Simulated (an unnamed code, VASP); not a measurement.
# Cross-check of AlP between VASP and the unnamed code, part 2 of 2

One calculation is typed for both programs; each brings its own data sets and cutoff. How far apart do they land? The cell is taken from a series of VASP runs on this material, whose earlier steps may have relaxed, scaled or displaced it; both programs get it as it stands.

VASP 6.6.1 and the unnamed code.

So far. Step 4 (Side by side): The walks stopped with -0.02 GPa left in the unnamed code and -0.01 GPa in VASP; each walk ends within a tolerance, so the volume difference is uncertain by about these residues over the bulk modulus, most in soft cells.

**5. VASP: relaxation of cell and atoms, PBE**

Level of this step: PBE; plane waves and PAW (P, Al) (VASP).

The relaxed volume is the usual yardstick between codes: its relative difference is about their pressure difference at one cell divided by the bulk modulus. The cell compared in this pair holds 42.21 Å³, against 40.14 Å³ for the pair before.

The input, INCAR:

```
SYSTEM = AlP
PREC = Accurate
ENCUT = 450
EDIFF = 1E-06
NELM = 100
ISMEAR = 0
SIGMA = 0.03
LREAL = .FALSE.
ALGO = Normal
GGA = PE
NBANDS = 10
LORBIT = 11
LWAVE = .FALSE.
LCHARG = .FALSE.
KPAR = 8
IBRION = 2
NSW = 50
ISIF = 3
EDIFFG = -0.006
```

The input, POSCAR:

```
AlP
1.0
    0.0000000000      2.7635793733      2.7635793733
    2.7635793733      0.0000000000      2.7635793733
    2.7635793733      2.7635793733      0.0000000000
P Al
1 1
Direct
    0.2500000000      0.2500000000      0.2500000000
    0.0000000000      0.0000000000      0.0000000000
```

The input, KPOINTS:

```
Automatic mesh
0
Gamma
8 8 8
0 0 0
```

Potentials, in the order of the species: P and Al (PBE family, release 64).

Launch:

```sh
$ mpirun -np 8 vasp_std
```

Numbers of over 12 decimals in the logs are rounded to 6 here.

Output:

```text
[banner, memory and clock lines left out]
running    8 mpi-ranks, on    1 nodes
[...]
[... a notice as in an earlier step ...]

 LDA part: xc-table for (Slater+PW92), standard interpolation
 POSCAR, INCAR and KPOINTS ok, starting setup
[...]
entering main loop
       N       E                     dE             d eps       ncg     rms          rms(c)
DAV:   1     0.103574537225E+02    0.10357E+02   -0.28421E+03   596   0.533E+02
DAV:   2    -0.988887462132E+01   -0.20246E+02   -0.19741E+02   762   0.848E+01
DAV:   3    -0.107068365122E+02   -0.81796E+00   -0.81658E+00   732   0.174E+01
DAV:   4    -0.107134337970E+02   -0.65973E-02   -0.65966E-02   732   0.188E+00
[...]
DAV:  10    -0.103752444597E+02   -0.18008E-03   -0.29190E-04   638   0.966E-02    0.168E-02
DAV:  11    -0.103752455718E+02   -0.11121E-05   -0.31379E-05   784   0.249E-02    0.823E-03
DAV:  12    -0.103752463629E+02   -0.79115E-06   -0.14797E-06   622   0.809E-03
   1 F= -.10375246E+02 E0= -.10375246E+02  d E =-.103752E+02
[...]
DAV:   4    -0.103763237929E+02    0.33927E-04   -0.70448E-05   638   0.493E-02    0.479E-02
DAV:   5    -0.103763103959E+02    0.13397E-04   -0.20519E-05   636   0.228E-02    0.189E-02
DAV:   6    -0.103763112688E+02   -0.87292E-06   -0.10456E-06   344   0.671E-03
   2 F= -.10376311E+02 E0= -.10376311E+02  d E =-.106491E-02
 trial-energy change:   -0.001065  1 .order   -0.000987   -0.004366    0.002393
 step:   0.6615(harm=  0.6460)  dis= 0.00000  next Energy=   -10.376713 (dE=-0.147E-02)
[...]
N       E                     dE             d eps       ncg     rms          rms(c)
DAV:   1    -0.103771548992E+02   -0.84450E-03   -0.10672E-02   618   0.509E-01    0.116E-01
DAV:   2    -0.103767986554E+02    0.35624E-03   -0.83083E-04   626   0.133E-01    0.652E-02
DAV:   3    -0.103767253983E+02    0.73257E-04   -0.26925E-04   684   0.724E-02    0.194E-02
DAV:   4    -0.103767193890E+02    0.60094E-05   -0.80176E-06   636   0.166E-02    0.156E-02
DAV:   5    -0.103767156002E+02    0.37887E-05   -0.23574E-06   578   0.772E-03    0.623E-03
DAV:   6    -0.103767153193E+02    0.28096E-06   -0.11411E-07   302   0.224E-03
   3 F= -.10376715E+02 E0= -.10376715E+02  d E =-.146896E-02
[...]
reached required accuracy - stopping structural energy minimisation
```

From OUTCAR (step 5):

```text
  Total        0.0019313      0.0019313      0.0019313     -0.0000000      0.0000000     -0.0000000
  in kB        0.0741687      0.0741687      0.0741687     -0.0000000      0.0000000     -0.0000000
  external PRESSURE =       0.0741687 kB  Pullay stress =       0.0000000 kB

 POSITION                                       TOTAL-FORCE (eV/Angst)
 -----------------------------------------------------------------------------------
      1.37637      1.37637      1.37637        -0.000000      0.000000      0.000000
      0.00000      0.00000      0.00000         0.000000     -0.000000     -0.000000
 -----------------------------------------------------------------------------------
    total drift:                               -0.000001     -0.000001     -0.000001

  FREE ENERGIE OF THE ION-ELECTRON SYSTEM (eV)
  ---------------------------------------------------
  free  energy   TOTEN  =       -10.3767153193 eV

  energy  without entropy=      -10.3767153193  energy(sigma->0) =      -10.37671532

[... 2 parts as in an earlier step ...]

[... 2 further parts left out ...]
[key lines of the parts left out:]
E-fermi :   4.5082
```

**6. The unnamed code: relaxation of cell and atoms, PBE**

The same cell, functional, mesh and smearing now go to the unnamed code, which takes its cutoff from its data sets.

The cell is taken from a series of VASP runs on this material, whose earlier steps may have relaxed, scaled or displaced it; both programs get it as it stands.

The input, input.yaml:

```yaml
crystal:
  lattice:
    - [0.0, 2.7635793733, 2.7635793733]
    - [2.7635793733, 0.0, 2.7635793733]
    - [2.7635793733, 2.7635793733, 0.0]
  atoms:
    - { symbol: P, position: [0.25, 0.25, 0.25] }
    - { symbol: Al, position: [0.0, 0.0, 0.0] }
hamiltonian:
  xc: pbe
  pseudopotentials: { kind: paw }
kpoints:
  mp_grid: { grid: [8, 8, 8] }
scf:
  occupations: { method: gaussian, width: 0.03 }
relax:
  f_tol: 0.01
  max_steps: 60
  cell: { stress_tol: 0.05 }
output:
  forces: true
  stress: true
```

Launch:

```sh
$ dft run input.yaml --threads 4 --pin off --max-ram 9216MiB --backend cpu --events-out ev --progress --plain --runs-dir out
```

Output:

```text
[...]
Crystal: 2 atoms, lattice volume = 42.213 Å³
Basis set: ecut = 420 eV, 869 PW (Γ), exchange–correlation on 54×54×54 points (8 copies of the dense FFT grid, shifted against one another)
Bands: 8, of which v1, the nominal top of the filled ones, is band 4 counted from 1 (3 counted from 0)
Symmetry: 24 space group operations
[...]
k-points: 29 of 512 (time reversal used)
[...]
-0.000000      -0.000516       0.000000
        0.000000       0.000000      -0.000516
  P = ⅓ Tr σ = -0.0005 GPa (-0.005 kbar)
--- Relaxed structure (3 steps of the walk, 3 accepted, 1 SCFs on fresh bases) ---
[...]
cell:  # Å, volume = 41.7706 Å³
    - [0, 2.753892, 2.753892]
    - [2.753892, 0, 2.753892]
    - [2.753892, 2.753892, 0]
  atoms:
    - { symbol: P, position: [0.250000, 0.250000, 0.250000] }
    - { symbol: Al, position: [0, 0, 0] }
[key lines of the parts left out:]
SCF converged after 5 iterations
Free energy (F): -1294.443302 eV
Fermi energy:    5.612217 eV
```

Run time: 1.5 s. Hardware: 4 threads of Arm Neoverse V1, shared host; peak memory 0.3 GiB; 4.8 s of CPU time.

**7. Differences**

What differs besides the data sets and the points named for the pairs above, as far as they apply: VASP leaves aspherical gradient terms in its spheres out (LASPH is not set), the unnamed code keeps them. Total energies have different zeros and are not compared.

The two programs side by side:

```csv
quantity,unnamed code,VASP,difference
volume (Å³),41.77,41.72,+0.12 %
"edge a after relaxation, in the typed setting (Å)",3.895,3.893,+0.04 %
```

The walks stopped with 0.00 GPa left in the unnamed code and 0.01 GPa in VASP; each walk ends within a tolerance, so the volume difference is uncertain by about these residues over the bulk modulus, most in soft cells.

**8. Outcome**

| Quantity | Value |
| --- | --- |
| difference in volume (relaxation of cell and atoms, LDA) | -0.048 % |
| difference in volume (relaxation of cell and atoms, PBE) | 0.12 % |

In words: The difference in volume is 0.12 % (relaxation of cell and atoms, PBE), within the 1.2 % picked in this series as the mark of a large difference, as far as the stopping tolerances let one tell. Such differences can come from data sets, numerical settings and the points named under the comparisons, not from the functional's error against experiment.

[Lines on the potential files, build, host, timing and source positions are cut from VASP's logs without a mark.]

[Logs are printed without paths, hosts, clocks, repeated set-up lines and the standing remarks that a program may print on its own settings, such as how far it seeks lower states.]

[Hosts, paths, dates, database ids (printed as entryN), source tags and the programs' standing remarks are cut or masked in the printed files.]
